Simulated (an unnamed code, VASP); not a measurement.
**SnSb (Stistaite) in two plane-wave programs**

Wanted: the spread between two codes on one cell, functional and k mesh. The cell is taken from a series of runs on this material, whose earlier steps may have relaxed, scaled, displaced or heated it; both programs get it as it stands.

Calculated with the unnamed code; plane waves, with VASP 6.6.1 beside it; LDA.

### Step 1. Set-up

Symmetry: R-3m, No. 166, trigonal system. Conventional cell: a = 4.267 Å, b = 4.267 Å, c = 10.476 Å, α = 90.00°, β = 90.00°, γ = 120.00°. Nearest to Sn lie 6 Sb at 3.02 Å. Nearest to Sb lie 6 Sn at 3.02 Å. Farther neighbours are not listed.

As a file:

```cif
data_structure
_symmetry_space_group_name_H-M 'P 1'
_symmetry_Int_Tables_number 1
_cell_length_a 4.2736
_cell_length_b 4.2736
_cell_length_c 4.2736
_cell_angle_alpha 59.895
_cell_angle_beta 59.895
_cell_angle_gamma 59.895
_cell_volume 55.06
loop_
_atom_site_label
_atom_site_type_symbol
_atom_site_fract_x
_atom_site_fract_y
_atom_site_fract_z
_atom_site_occupancy
Sn1 Sn 0.00000 0.00000 0.00000 1
Sb2 Sb 0.50000 0.50000 0.50000 1
```

### Step 2. VASP: zone-centre phonons, LDA, pair 1

Second derivatives magnify differences that forces hide, and they need a tight electronic threshold.

Lines of VASP's logs that name or quote its potential files are left out.

Input file INCAR:

```
SYSTEM = SnSb
PREC = Accurate
ENCUT = 500
EDIFF = 1E-08
NELM = 120
ISMEAR = 0
SIGMA = 0.1
LREAL = .FALSE.
ALGO = Normal
GGA = CA
NBANDS = 15
LORBIT = 11
LWAVE = .FALSE.
LCHARG = .FALSE.
ISIF = 2
IBRION = 8
LASPH = .TRUE.
GGA_COMPAT = .FALSE.
KPAR = 2
```

Input file POSCAR:

```
SnSb
1.0
    2.1333753948      1.2317048585      3.4921179919
   -2.1333753948      1.2317048585      3.4921179919
    0.0000000000     -2.4634097169      3.4921179920
Sn Sb
1 1
Direct
    0.0000000000      0.0000000000      0.0000000000
    0.5000000000      0.5000000000      0.5000000000
```

Input file KPOINTS:

```
Automatic mesh
0
Gamma
6 6 6
0 0 0
```

Potentials, in the order of the species: Sn_d and Sb (LDA family, release 64).

Launch:

```
$ mpirun -np 2 vasp_std
```

Numbers of over 12 decimals in the logs are rounded to 6 here.

What it wrote:

```text
[banner, memory and clock lines left out]
running    2 mpi-ranks, on    1 nodes
 distrk:  each k-point on    1 cores,    2 groups
 distr:  one band on    1 cores,    1 groups

 POSCAR found type information on POSCAR SnSb
 POSCAR found :  2 types and       2 ions
 LDA part: xc-table for (Slater(with rela. corr.)+CA(PZ))
 , standard interpolation
 POSCAR, INCAR and KPOINTS ok, starting setup
 FFT: planning ... GRIDC
 FFT: planning ... GRID_SOFT
 FFT: planning ... GRID
 WAVECAR not read
 entering main loop
       N       E                     dE             d eps       ncg     rms          rms(c)
DAV:   1     0.115529944000E+03    0.11553E+03   -0.86352E+03   974   0.142E+03
DAV:   2    -0.408925931639E+00   -0.11594E+03   -0.11353E+03  1107   0.350E+02
DAV:   3    -0.916046562435E+01   -0.87515E+01   -0.86893E+01  1191   0.879E+01
DAV:   4    -0.938544201686E+01   -0.22498E+00   -0.22491E+00  1142   0.155E+01
DAV:   5    -0.939471892763E+01   -0.92769E-02   -0.92767E-02  1459   0.293E+00    0.296E+00
DAV:   6    -0.937065032013E+01    0.24069E-01   -0.32174E-02  1297   0.234E+00    0.170E+00
DAV:   7    -0.936368742409E+01    0.69629E-02   -0.12455E-02  1268   0.128E+00    0.295E-01
DAV:   8    -0.936311811470E+01    0.56931E-03   -0.16878E-03  1277   0.508E-01    0.610E-02
DAV:   9    -0.936313065010E+01   -0.12535E-04   -0.98998E-05  1226   0.839E-02    0.254E-02
DAV:  10    -0.936313141811E+01   -0.76801E-06   -0.47127E-06  1268   0.272E-02    0.388E-03
DAV:  11    -0.936313161866E+01   -0.20055E-06   -0.50665E-07  1237   0.538E-03    0.291E-03
DAV:  12    -0.936313159931E+01    0.19359E-07   -0.72492E-08  1233   0.382E-03    0.258E-04
DAV:  13    -0.936313160010E+01   -0.79035E-09   -0.76565E-09   781   0.625E-04
   1 F= -.93631316E+01 E0= -.93594287E+01  d E =-.740587E-02
 Linear response reoptimize wavefunctions to high precision
DAV:   1    -0.936313159983E+01    0.27012E-09   -0.18659E-09   872   0.672E-04
DAV:   2    -0.936313159977E+01    0.53660E-10   -0.24371E-10   802   0.155E-04
 Linear response DOF=           4
 Linear response progress:
  Degree of freedom:   1/  4
       N       E                     dE             d eps       ncg     rms          rms(c)
RMM:   1    -0.216206331369E+00   -0.21621E+00    0.52477E-01  2526   0.120E+01
RMM:   2    -0.222079581151E+00   -0.58732E-02   -0.13360E-02  3625   0.996E-01    0.481E-02
RMM:   3    -0.222159539977E+00   -0.79959E-04   -0.10099E-03  3851   0.273E-01    0.240E-02
RMM:   4    -0.222082460066E+00    0.77080E-04   -0.77190E-05  3951   0.775E-02    0.845E-03
RMM:   5    -0.222077773402E+00    0.46867E-05   -0.79906E-06  3936   0.251E-02    0.279E-03
RMM:   6    -0.222082540523E+00   -0.47671E-05   -0.10401E-06  4013   0.812E-03    0.120E-03
RMM:   7    -0.222084314142E+00   -0.17736E-05   -0.12896E-06  4018   0.325E-03    0.344E-04
RMM:   8    -0.222082383390E+00    0.19308E-05    0.45700E-07  4029   0.147E-03    0.229E-04
RMM:   9    -0.222081554370E+00    0.82902E-06    0.24855E-08  4093   0.770E-04    0.162E-05
RMM:  10    -0.222081755217E+00   -0.20085E-06    0.10504E-07  4145   0.495E-04    0.258E-05
RMM:  11    -0.222081566692E+00    0.18853E-06    0.19471E-08  4057   0.370E-04    0.105E-05
RMM:  12    -0.222081426525E+00    0.14017E-06   -0.58012E-08  4192   0.311E-04    0.189E-06
RMM:  13    -0.222081389028E+00    0.37497E-07   -0.25456E-08  4350   0.277E-04    0.811E-07
RMM:  14    -0.222081372961E+00    0.16067E-07   -0.24432E-08  4234   0.259E-04    0.120E-06
RMM:  15    -0.222081358899E+00    0.14062E-07   -0.28936E-08  3895   0.250E-04    0.812E-07
RMM:  16    -0.222081372585E+00   -0.13686E-07   -0.31460E-08  3995   0.246E-04    0.434E-07
RMM:  17    -0.222081368972E+00    0.36128E-08   -0.25039E-08  3565   0.243E-04    0.357E-07
 first order change of Fermi-energy   0.41227E-04
 force on displaced ion       1 direction 1 :  -2.341  -0.000  -0.000
 Linear response progress:
  Degree of freedom:   2/  4
       N       E                     dE             d eps       ncg     rms          rms(c)
RMM:   1    -0.216198412484E+00   -0.21620E+00    0.52268E-01  1197   0.119E+01
RMM:   2    -0.222136730005E+00   -0.59383E-02   -0.13355E-02  1705   0.999E-01    0.484E-02
RMM:   3    -0.222219727095E+00   -0.82997E-04   -0.10146E-03  1814   0.279E-01    0.241E-02
RMM:   4    -0.222145925313E+00    0.73802E-04   -0.75149E-05  1868   0.787E-02    0.873E-03
RMM:   5    -0.222139732798E+00    0.61925E-05   -0.79602E-06  1856   0.256E-02    0.290E-03
RMM:   6    -0.222143320743E+00   -0.35879E-05   -0.98127E-07  1868   0.821E-03    0.121E-03
RMM:   7    -0.222144322486E+00   -0.10017E-05   -0.23915E-07  1857   0.322E-03    0.305E-04
RMM:   8    -0.222142171854E+00    0.21506E-05   -0.50617E-08  1862   0.133E-03    0.181E-04
RMM:   9    -0.222141603812E+00    0.56804E-06   -0.44914E-08  1940   0.674E-04    0.181E-05
RMM:  10    -0.222141754330E+00   -0.15052E-06   -0.12328E-07  1958   0.438E-04    0.233E-05
RMM:  11    -0.222141582321E+00    0.17201E-06   -0.39468E-08  1913   0.340E-04    0.308E-06
RMM:  12    -0.222141541583E+00    0.40738E-07    0.11608E-09  2042   0.293E-04    0.938E-07
RMM:  13    -0.222141515401E+00    0.26182E-07   -0.21399E-08  1997   0.272E-04    0.747E-07
RMM:  14    -0.222141508066E+00    0.73346E-08   -0.10057E-08  1921   0.261E-04    0.757E-07
 first order change of Fermi-energy  -0.21224E-03
 force on displaced ion       1 direction 3 :   0.000  -0.000  -2.303
 Linear response progress:
  Degree of freedom:   3/  4
       N       E                     dE             d eps       ncg     rms          rms(c)
RMM:   1    -0.284508943630E-01   -0.28451E-01    0.79480E-03  3798   0.112E+00
RMM:   2    -0.260616467623E-01    0.23892E-02   -0.20577E-03  3776   0.246E-01    0.430E-02
RMM:   3    -0.261102688526E-01   -0.48622E-04   -0.86562E-05  3850   0.576E-02    0.251E-02
RMM:   4    -0.261957715397E-01   -0.85503E-04   -0.90005E-06  3871   0.209E-02    0.291E-03
RMM:   5    -0.262080124538E-01   -0.12241E-04   -0.35291E-07  3915   0.433E-03    0.103E-03
RMM:   6    -0.262076525079E-01    0.35995E-06   -0.53222E-08  3809   0.137E-03    0.391E-04
RMM:   7    -0.262072297131E-01    0.42279E-06   -0.19747E-07  4055   0.355E-04    0.600E-05
RMM:   8    -0.262073379191E-01   -0.10821E-06    0.37938E-09  4019   0.139E-04    0.111E-05
RMM:   9    -0.262072743545E-01    0.63565E-07    0.54011E-08  4154   0.816E-05    0.340E-06
RMM:  10    -0.262072827209E-01   -0.83663E-08    0.11108E-08  4148   0.664E-05    0.119E-06
 first order change of Fermi-energy  -0.48627E-04
 force on displaced ion       2 direction 1 :  -2.331  -0.000   0.000
 Linear response progress:
  Degree of freedom:   4/  4
       N       E                     dE             d eps       ncg     rms          rms(c)
RMM:   1    -0.283327893627E-01   -0.28333E-01    0.96912E-03  1795   0.113E+00
RMM:   2    -0.261014419563E-01    0.22313E-02   -0.19535E-03  1771   0.237E-01    0.430E-02
RMM:   3    -0.261488183980E-01   -0.47376E-04   -0.77847E-05  1804   0.567E-02    0.252E-02
RMM:   4    -0.262382325219E-01   -0.89414E-04   -0.99680E-06  1800   0.218E-02    0.283E-03
RMM:   5    -0.262491748203E-01   -0.10942E-04   -0.39545E-07  1842   0.455E-03    0.106E-03
RMM:   6    -0.262486190510E-01    0.55577E-06   -0.32207E-08  1766   0.140E-03    0.443E-04
RMM:   7    -0.262481427921E-01    0.47626E-06   -0.34097E-09  1861   0.374E-04    0.642E-05
RMM:   8    -0.262482585289E-01   -0.11574E-06   -0.67792E-09  1878   0.145E-04    0.124E-05
RMM:   9    -0.262481938220E-01    0.64707E-07   -0.58062E-08  1930   0.816E-05    0.412E-06
RMM:  10    -0.262482033697E-01   -0.95477E-08    0.24662E-08  1941   0.655E-05    0.111E-06
 first order change of Fermi-energy   0.64594E-03
 force on displaced ion       2 direction 3 :   0.000  -0.000  -2.301
 Linear response finished
```

OUTCAR, selected parts (step 2):

```text
ion  position               nearest neighbor table
   1  0.000  0.000  0.000-   2 3.02   2 3.02   2 3.02   2 3.02   2 3.02   2 3.02
   2  0.500  0.500  0.500-   1 3.02   1 3.02   1 3.02   1 3.02   1 3.02   1 3.02

  LATTYP: Found a trigonal (rhomboedric) cell.
 ALAT       =     4.2735553703
 COS(alpha) =     0.5015909852

 Subroutine GETGRP returns: Found 12 space group operations
 (whereof 12 operations were pure point group operations)

The static configuration has the point symmetry D_3d.

 Found     32 irreducible k-points:

   k-points           NKPTS =     32   k-points in BZ     NKDIM =     32   number of bands    NBANDS=     15

   dimension x,y,z NGX =    32 NGY =   32 NGZ =   32
   dimension x,y,z NGXF=    64 NGYF=   64 NGZF=   64

   ENCUT  =  500.0 eV  36.75 Ry    6.06 a.u.   7.79  7.79  7.79*2*pi/ulx,y,z

   NELECT =      19.0000    total number of electrons

 k-points in reciprocal lattice and weights: Automatic mesh
   0.00000000  0.00000000  0.00000000       0.005
   0.16666667  0.00000000  0.00000000       0.028
   0.33333333  0.00000000  0.00000000       0.028
   0.50000000  0.00000000 -0.00000000       0.014
   0.16666667  0.16666667  0.00000000       0.028
   0.33333333  0.16666667  0.00000000       0.056
   0.50000000  0.16666667  0.00000000       0.056
  -0.33333333  0.16666667 -0.00000000       0.056
  -0.16666667  0.16666667  0.00000000       0.028
[...]
-0.33333333  0.50000000  0.33333333       0.028
   0.50000000  0.50000000  0.50000000       0.005

 average (electrostatic) potential at core
       1 -99.0270       2 -85.7808

  Total        0.0206185      0.0206185     -0.0050418      0.0000000     -0.0000000      0.0000000
  in kB        0.6000042      0.6000042     -0.1467164      0.0000000     -0.0000000      0.0000000
  external PRESSURE =       0.3510973 kB  Pullay stress =       0.0000000 kB

  energy-cutoff  :      500.00
  volume of cell :       55.06
      direct lattice vectors                 reciprocal lattice vectors
     2.133375395  1.231704859  3.492117992     0.234370379  0.135313801  0.095453056
    -2.133375395  1.231704859  3.492117992    -0.234370379  0.135313801  0.095453056
     0.000000000 -2.463409717  3.492117992     0.000000000 -0.270627603  0.095453056

 POSITION                                       TOTAL-FORCE (eV/Angst)
 -----------------------------------------------------------------------------------
      0.00000      0.00000      0.00000         0.000000     -0.000000      0.000000
      0.00000      0.00000      5.23818         0.000000      0.000000      0.000000
 -----------------------------------------------------------------------------------
    total drift:                               -0.000000     -0.000000     -0.000000

 Eigenvectors and eigenvalues of the dynamical matrix
 ----------------------------------------------------

   1 f  =    3.081803 THz    19.363542 2PiTHz  102.797896 cm-1    12.745309 meV
             X         Y         Z           dx          dy          dz
      0.000000  0.000000  0.000000    -0.712311   -0.000035    0.000000
      0.000000  0.000000  5.238177     0.701864    0.000035   -0.000000

   2 f  =    3.081803 THz    19.363542 2PiTHz  102.797896 cm-1    12.745309 meV
             X         Y         Z           dx          dy          dz
      0.000000  0.000000  0.000000     0.000035   -0.712311    0.000000
      0.000000  0.000000  5.238177    -0.000035    0.701864   -0.000000

   3 f  =    3.059394 THz    19.222742 2PiTHz  102.050413 cm-1    12.652633 meV
             X         Y         Z           dx          dy          dz
      0.000000  0.000000  0.000000    -0.000000    0.000000    0.711702
      0.000000  0.000000  5.238177     0.000000   -0.000000   -0.702481

   4 f/i=    0.000608 THz     0.003822 2PiTHz    0.020290 cm-1     0.002516 meV
             X         Y         Z           dx          dy          dz
      0.000000  0.000000  0.000000    -0.000000   -0.000000    0.702481
      0.000000  0.000000  5.238177    -0.000000   -0.000000    0.711702

   5 f/i=    0.003285 THz     0.020643 2PiTHz    0.109591 cm-1     0.013588 meV
             X         Y         Z           dx          dy          dz
      0.000000  0.000000  0.000000    -0.701827   -0.007168   -0.000000
      0.000000  0.000000  5.238177    -0.712274   -0.007274   -0.000000

   6 f/i=    0.003285 THz     0.020643 2PiTHz    0.109591 cm-1     0.013588 meV
             X         Y         Z           dx          dy          dz
      0.000000  0.000000  0.000000    -0.007168    0.701827    0.000000
      0.000000  0.000000  5.238177    -0.007274    0.712274    0.000000

 ELASTIC MODULI CONTR FROM IONIC RELAXATION (kBar)
 Direction    XX          YY          ZZ          XY          YZ          ZX
 --------------------------------------------------------------------------------
 XX           0.0000      0.0000      0.0000      0.0000      0.0000      0.0000
 YY           0.0000      0.0000      0.0000      0.0000      0.0000      0.0000
 ZZ           0.0000      0.0000      0.0000      0.0000      0.0000      0.0000
 XY           0.0000      0.0000      0.0000      0.0000      0.0000      0.0000
 YZ           0.0000      0.0000      0.0000      0.0000      0.0000      0.0000
 ZX           0.0000      0.0000      0.0000      0.0000      0.0000      0.0000
 --------------------------------------------------------------------------------
```

(Part 1 of 2 ends here.)

[Lines on the potential files, build, host, timing and source positions are cut from VASP's logs without a mark.]

[Logs are printed without paths, hosts, clocks, repeated set-up lines and the standing remarks that a program may print on its own settings, such as how far it seeks lower states.]

[Hosts, paths, dates, database ids (printed as entryN), source tags and the programs' standing remarks are cut or masked in the printed files.]

[VASP runs that did not converge can be left out without a line of their own.]
